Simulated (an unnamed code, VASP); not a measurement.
**VN in two plane-wave programs**

One calculation is typed for both programs; each brings its own data sets and cutoff. How far apart do they land? The cell comes out of the VASP series on this material, whose earlier steps may have relaxed, scaled or displaced it; both programs get it as it stands.

Main program and level: unnamed code; plane waves, with VASP 6.6.1 beside it; electric field gradients at LDA, DFT+U.

### 1. The structure

Symmetry: P-6m2, No. 187, hexagonal system. The conventional cell has a = 2.718 Å, b = 2.718 Å, c = 2.624 Å, α = 90.00°, β = 90.00°, γ = 120.00°. Nearest to V lie 6 N at 2.05 Å. N has 6 V at 2.05 Å nearest. Farther neighbours and most contacts between anions are not listed.

### 2. VASP: electric field gradients, LDA, DFT+U

Field gradients test the density near the nuclei, where the PAW reconstruction matters most.

Lines of VASP's logs that name or quote its potential files are left out.

The input, INCAR:

```
SYSTEM = VN
PREC = Accurate
ENCUT = 520
EDIFF = 1E-07
NELM = 100
ISMEAR = 0
SIGMA = 0.05
LREAL = .FALSE.
ALGO = Normal
GGA = CA
NBANDS = 16
ISPIN = 2
MAGMOM = 0 -0
LDAU = .TRUE.
LDAUTYPE = 2
LDAUL = 2 -1
LDAUU = 3 0
LDAUJ = 0 0
LDAUPRINT = 1
LASPH = .TRUE.
LMAXMIX = 4
LORBIT = 11
LWAVE = .FALSE.
LCHARG = .FALSE.
KPAR = 4
LEFG = .TRUE.
```

The input, POSCAR:

```
VN
1.0
    2.7175463694      0.0000000000      0.0000000000
   -1.3587731848      2.3534641919      0.0000000000
    0.0000000000      0.0000000000      2.6241620836
V N
1 1
Direct
    0.6666666700      0.3333333300      0.0000000000
    0.3333333300      0.6666666700      0.5000000000
```

The input, KPOINTS:

```
Automatic mesh
0
Gamma
9 9 8
0 0 0
```

PAW data sets: V_sv and N (LDA family, release 64).

Started as:

```bash
> mpirun -np 4 vasp_std
```

Numbers of over 12 decimals in the logs are rounded to 6 here.

Output:

```text
[banner, memory and clock lines left out]
running    4 mpi-ranks, on    1 nodes
 distrk:  each k-point on    1 cores,    4 groups
 distr:  one band on    1 cores,    1 groups

 POSCAR found type information on POSCAR V N
 POSCAR found :  2 types and       2 ions
 LDA part: xc-table for (Slater(with rela. corr.)+CA(PZ))
 , standard interpolation
 POSCAR, INCAR and KPOINTS ok, starting setup
 FFT: planning ... GRIDC
 FFT: planning ... GRID_SOFT
 FFT: planning ... GRID
 WAVECAR not read
 entering main loop
       N       E                     dE             d eps       ncg     rms          rms(c)
DAV:   1     0.161157259763E+03    0.16116E+03   -0.11204E+04  3840   0.132E+03
DAV:   2    -0.194234744457E+02   -0.18058E+03   -0.17426E+03  4144   0.387E+02
DAV:   3    -0.241386418300E+02   -0.47152E+01   -0.47003E+01  4440   0.702E+01
DAV:   4    -0.241612362275E+02   -0.22594E-01   -0.22593E-01  4704   0.531E+00
DAV:   5    -0.241614288805E+02   -0.19265E-03   -0.19265E-03  4408   0.455E-01    0.320E+01
DAV:   6    -0.196498547483E+02    0.45116E+01   -0.19126E+01  5232   0.606E+01    0.857E+00
DAV:   7    -0.188097496483E+02    0.84011E+00   -0.46179E+00  4656   0.282E+01    0.930E+00
DAV:   8    -0.187143168964E+02    0.95433E-01   -0.74945E-01  4048   0.118E+01    0.216E+00
DAV:   9    -0.186738890022E+02    0.40428E-01   -0.88016E-02  4448   0.438E+00    0.354E-01
DAV:  10    -0.186735280715E+02    0.36093E-03   -0.54719E-03  4224   0.806E-01    0.338E-01
DAV:  11    -0.186731259189E+02    0.40215E-03   -0.83828E-04  4144   0.383E-01    0.799E-02
DAV:  12    -0.186731366301E+02   -0.10711E-04   -0.28197E-05  4272   0.525E-02    0.131E-02
DAV:  13    -0.186731360687E+02    0.56141E-06   -0.14985E-06  5272   0.164E-02    0.251E-03
DAV:  14    -0.186731360888E+02   -0.20102E-07   -0.17644E-07  3648   0.415E-03
ion   1
     0.0000000    -0.0000000    -0.0000000    -2.2500000     0.0000000    -0.0000000
     0.0000431    -0.0000000    -0.0000000    -2.2499999     0.0000000    -0.0000000
     0.0000593    -0.0000000    -0.0000000    -2.2499999     0.0000000    -0.0000000
     0.0000817    -0.0000000    -0.0000000    -2.2499999     0.0000000    -0.0000000
     0.0001125    -0.0000000    -0.0000000    -2.2499998     0.0000000    -0.0000000

     0.0000000    -0.0000004    -0.0000000     8.0136257     0.0000000    -0.0000001
     0.0000431    -0.0000004    -0.0000000     8.0133491     0.0000000    -0.0000001
     0.0000593    -0.0000004    -0.0000000     8.0131823     0.0000000    -0.0000001
     0.0000817    -0.0000004    -0.0000000     8.0129052     0.0000000    -0.0000001
     0.0001125    -0.0000004    -0.0000000     8.0124474     0.0000000    -0.0000001

ion   2
     0.0000000    -0.0000000    -0.0000000     1.5321054    -0.0000000    -0.0000000
     0.0000281    -0.0000000    -0.0000000     1.5321054    -0.0000000    -0.0000000
     0.0000381    -0.0000000    -0.0000000     1.5321053    -0.0000000    -0.0000000
     0.0000517    -0.0000000    -0.0000000     1.5321053    -0.0000000    -0.0000000
     0.0000701    -0.0000000    -0.0000000     1.5321053    -0.0000000    -0.0000000

     0.0000000    -0.0000000    -0.0000000     2.7190599     0.0000000    -0.0000000
     0.0000281    -0.0000000    -0.0000000     2.7190596     0.0000000    -0.0000000
     0.0000381    -0.0000000    -0.0000000     2.7190594     0.0000000    -0.0000000
     0.0000517    -0.0000000    -0.0000000     2.7190591     0.0000000    -0.0000000
     0.0000701    -0.0000000    -0.0000000     2.7190585     0.0000000    -0.0000000

   1 F= -.18673136E+02 E0= -.18673043E+02  d E =-.185785E-03  mag=    -0.0000
```

From OUTCAR (step 2):

```text
ion  position               nearest neighbor table
   1  0.667  0.333  0.000-   2 2.05   2 2.05   2 2.05   2 2.05   2 2.05   2 2.05
   2  0.333  0.667  0.500-   1 2.05   1 2.05   1 2.05   1 2.05   1 2.05   1 2.05

  LATTYP: Found a hexagonal cell.
 ALAT       =     2.7175463694
 C/A-ratio  =     0.9656365437

 Subroutine GETGRP returns: Found 12 space group operations
 (whereof 12 operations were pure point group operations)

The static configuration has the point symmetry D_3h.

 Found     60 irreducible k-points:

   k-points           NKPTS =     60   k-points in BZ     NKDIM =     60   number of bands    NBANDS=     16

   dimension x,y,z NGX =    20 NGY =   20 NGZ =   20
   dimension x,y,z NGXF=    40 NGYF=   40 NGZF=   40

   ENCUT  =  520.0 eV  38.22 Ry    6.18 a.u.   5.05  5.05  4.88*2*pi/ulx,y,z

   NELECT =      18.0000    total number of electrons

 k-points in reciprocal lattice and weights: Automatic mesh
   0.00000000  0.00000000  0.00000000       0.002
   0.11111111 -0.00000000  0.00000000       0.009
   0.22222222  0.00000000  0.00000000       0.009
   0.33333333  0.00000000  0.00000000       0.009
   0.44444444  0.00000000  0.00000000       0.009
   0.11111111  0.11111111  0.00000000       0.009
   0.22222222  0.11111111  0.00000000       0.019
   0.33333333  0.11111111  0.00000000       0.019
   0.44444444  0.11111111  0.00000000       0.009
[...]
0.33333333  0.22222222  0.50000000       0.019
   0.33333333  0.33333333  0.50000000       0.003

atom =   1  type =  1  l = 2

 onsite density matrix

spin component  1

  0.3422 -0.0000  0.0000 -0.0000 -0.0000
 -0.0000  0.2624  0.0000 -0.0000  0.0000
  0.0000  0.0000  0.3897 -0.0000  0.0000
 -0.0000 -0.0000 -0.0000  0.2624  0.0000
 -0.0000  0.0000  0.0000  0.0000  0.3422

spin component  2

 occupancies and eigenvectors

  o =  0.2624  v =  0.0000  0.0000  0.0000  0.0000  0.0000  0.0000  0.5698  0.0000  0.8218 -0.0000      0.0000  0.0000  0.0000  0.0000  0.0000  0.0000  0.0000  0.0000  0.0000  0.0000
  o =  0.2624  v =  0.0000  0.0000  0.0000  0.0000  0.0000 -0.0000 -0.8218 -0.0000  0.5698 -0.0000      0.0000  0.0000  0.0000  0.0000  0.0000  0.0000  0.0000  0.0000  0.0000  0.0000
  o =  0.2624  v =  0.0000  0.5698  0.0000  0.8218  0.0000  0.0000  0.0000  0.0000  0.0000  0.0000      0.0000  0.0000  0.0000  0.0000  0.0000  0.0000  0.0000  0.0000  0.0000  0.0000
  o =  0.2624  v = -0.0000 -0.8218 -0.0000  0.5698  0.0000  0.0000  0.0000  0.0000  0.0000  0.0000      0.0000  0.0000  0.0000  0.0000  0.0000  0.0000  0.0000  0.0000  0.0000  0.0000
  o =  0.3422  v =  0.0000  0.0000  0.0000  0.0000  0.0000  0.0052 -0.0000 -0.0000  0.0000  1.0000      0.0000  0.0000  0.0000  0.0000  0.0000  0.0000  0.0000  0.0000  0.0000  0.0000
  o =  0.3422  v =  0.0000  0.0000  0.0000  0.0000  0.0000  1.0000 -0.0000 -0.0000 -0.0000 -0.0052      0.0000  0.0000  0.0000  0.0000  0.0000  0.0000  0.0000  0.0000  0.0000  0.0000
  o =  0.3422  v =  0.0069  0.0000 -0.0000 -0.0000  1.0000  0.0000  0.0000  0.0000  0.0000  0.0000      0.0000  0.0000  0.0000  0.0000  0.0000  0.0000  0.0000  0.0000  0.0000  0.0000
  o =  0.3422  v =  1.0000 -0.0000 -0.0000 -0.0000 -0.0069  0.0000  0.0000  0.0000  0.0000  0.0000      0.0000  0.0000  0.0000  0.0000  0.0000  0.0000  0.0000  0.0000  0.0000  0.0000
  o =  0.3897  v =  0.0000  0.0000  0.0000  0.0000  0.0000 -0.0000  0.0000 -1.0000  0.0000 -0.0000      0.0000  0.0000  0.0000  0.0000  0.0000  0.0000  0.0000  0.0000  0.0000  0.0000
  o =  0.3897  v = -0.0000  0.0000 -1.0000  0.0000 -0.0000  0.0000  0.0000  0.0000  0.0000  0.0000      0.0000  0.0000  0.0000  0.0000  0.0000  0.0000  0.0000  0.0000  0.0000  0.0000

 average (electrostatic) potential at core
       1 -69.9990       2 -57.3129

 E-fermi :  11.5466

 spin component 1
 k-point     1 :       0.0000    0.0000    0.0000
  band No.  band energies     occupation
    ...
      5      -5.7564      1.00000
      6       7.9174      1.00000
      7       7.9174      1.00000
      8       8.4891      1.00000
      9       9.8389      1.00000
     10      13.5939      0.00000
     11      13.5939      0.00000
     12      15.0050      0.00000
     13      15.0050      0.00000
     14      17.9224      0.00000
    ...

 k-point     2 :       0.1111   -0.0000    0.0000
  band No.  band energies     occupation
    ...
      5      -5.5089      1.00000
      6       7.2623      1.00000
      7       8.0711      1.00000
      8       8.7502      1.00000
      9       9.4438      1.00000
     10      13.5415      0.00000
     11      14.0649      0.00000
     12      14.6453      0.00000
     13      14.8611      0.00000
     14      18.6452      0.00000
    ...

 k-point     3 :       0.2222    0.0000    0.0000
  band No.  band energies     occupation
    ...
      5      -4.8401      1.00000
      6       5.9776      1.00000
      7       8.4622      1.00000
      8       8.7032      1.00000
      9       9.1281      1.00000
     10      13.4111      0.00000
     11      14.0043      0.00000
     12      14.5483      0.00000
     13      14.9707      0.00000
     14      20.0420      0.00000
    ...

 k-point     4 :       0.3333    0.0000    0.0000
  band No.  band energies     occupation
    ...
      5      -3.9736      1.00000
      6       4.6917      1.00000
      7       8.0766      1.00000
      8       8.9040      1.00000
      9       9.2077      1.00000
     10      13.2667      0.00000
     11      13.8373      0.00000
     12      14.2813      0.00000
     13      15.7266      0.00000
     14      21.0022      0.00000
    ...

 k-point     5 :       0.4444    0.0000    0.0000
  band No.  band energies     occupation
    ...
      5      -3.3069      1.00000
      6       3.8481      1.00000
      7       7.7355      1.00000
      8       9.0117      1.00000
      9       9.1845      1.00000
     10      13.1746      0.00000
     11      14.1425      0.00000
     12      14.1628      0.00000
     13      16.1112      0.00000
     14      21.3139      0.00000
    ...

 k-point     6 :       0.1111    0.1111    0.0000
  band No.  band energies     occupation
    ...
      5      -5.0500      1.00000
      6       6.3837      1.00000
      7       8.2556      1.00000
      8       8.9073      1.00000
      9       9.0840      1.00000
     10      13.4061      0.00000
     11      14.1146      0.00000
     12      14.6557      0.00000
     13      14.7669      0.00000
     14      19.7170      0.00000
    ...

  Total       -0.0083260     -0.0083260     -0.0032487      0.0000000      0.0000000      0.0000000
  in kB       -0.7948218     -0.7948218     -0.3101276      0.0000000      0.0000000      0.0000000
  external PRESSURE =      -0.6332571 kB  Pullay stress =       0.0000000 kB

  energy-cutoff  :      520.00
  volume of cell :       16.78
      direct lattice vectors                 reciprocal lattice vectors
     2.717546369  0.000000000  0.000000000     0.367979002  0.212452776  0.000000000
    -1.358773185  2.353464192  0.000000000     0.000000000  0.424905551  0.000000000
     0.000000000  0.000000000  2.624162084     0.000000000  0.000000000  0.381074022

 POSITION                                       TOTAL-FORCE (eV/Angst)
 -----------------------------------------------------------------------------------
      1.35877      0.78449      0.00000        -0.000000     -0.000000      0.000000
     -0.00000      1.56898      1.31208         0.000000      0.000000      0.000000
 -----------------------------------------------------------------------------------
    total drift:                               -0.000015      0.000009     -0.000000

  FREE ENERGIE OF THE ION-ELECTRON SYSTEM (eV)
  ---------------------------------------------------
  free  energy   TOTEN  =       -18.6731360888 eV

  energy  without entropy=      -18.6729503039  energy(sigma->0) =      -18.67304320

 Electric field gradients after diagonalization (V/A^2)
 (convention: |V_zz| > |V_xx| > |V_yy|)
----------------------------------------------------------------------
 ion       V_xx      V_yy      V_zz     asymmetry (V_yy - V_xx)/ V_zz
----------------------------------------------------------------------
   1       4.458     4.456    -8.913       0.000
   2       1.082     1.080    -2.161       0.001
----------------------------------------------------------------------

 total charge
# of ion       s       p       d       tot
------------------------------------------
    1        2.286   6.350   3.158  11.794
    2        1.236   2.499   0.000   3.735
--------------------------------------------------
tot          3.522   8.849   3.158  15.529

 magnetization (x)
# of ion       s       p       d       tot
------------------------------------------
    1        0.000   0.000   0.000   0.000
    2       -0.000  -0.000   0.000  -0.000
--------------------------------------------------
tot         -0.000  -0.000   0.000  -0.000

[... 2 further parts left out ...]
```

This run allows spin, but its moments start at zero, where symmetry between the spins tends to hold them, although V can carry a moment. The k-mesh is coarse for a metal.

(Continued in part 2 of 2.)

[Lines on the potential files, build, host, timing and source positions are cut from VASP's logs without a mark.]

[Logs are printed without paths, hosts, clocks, repeated set-up lines and the standing remarks that a program may print on its own settings, such as how far it seeks lower states.]

[Hosts, paths, dates, database ids (printed as entryN), source tags and the programs' standing remarks are cut or masked in the printed files.]
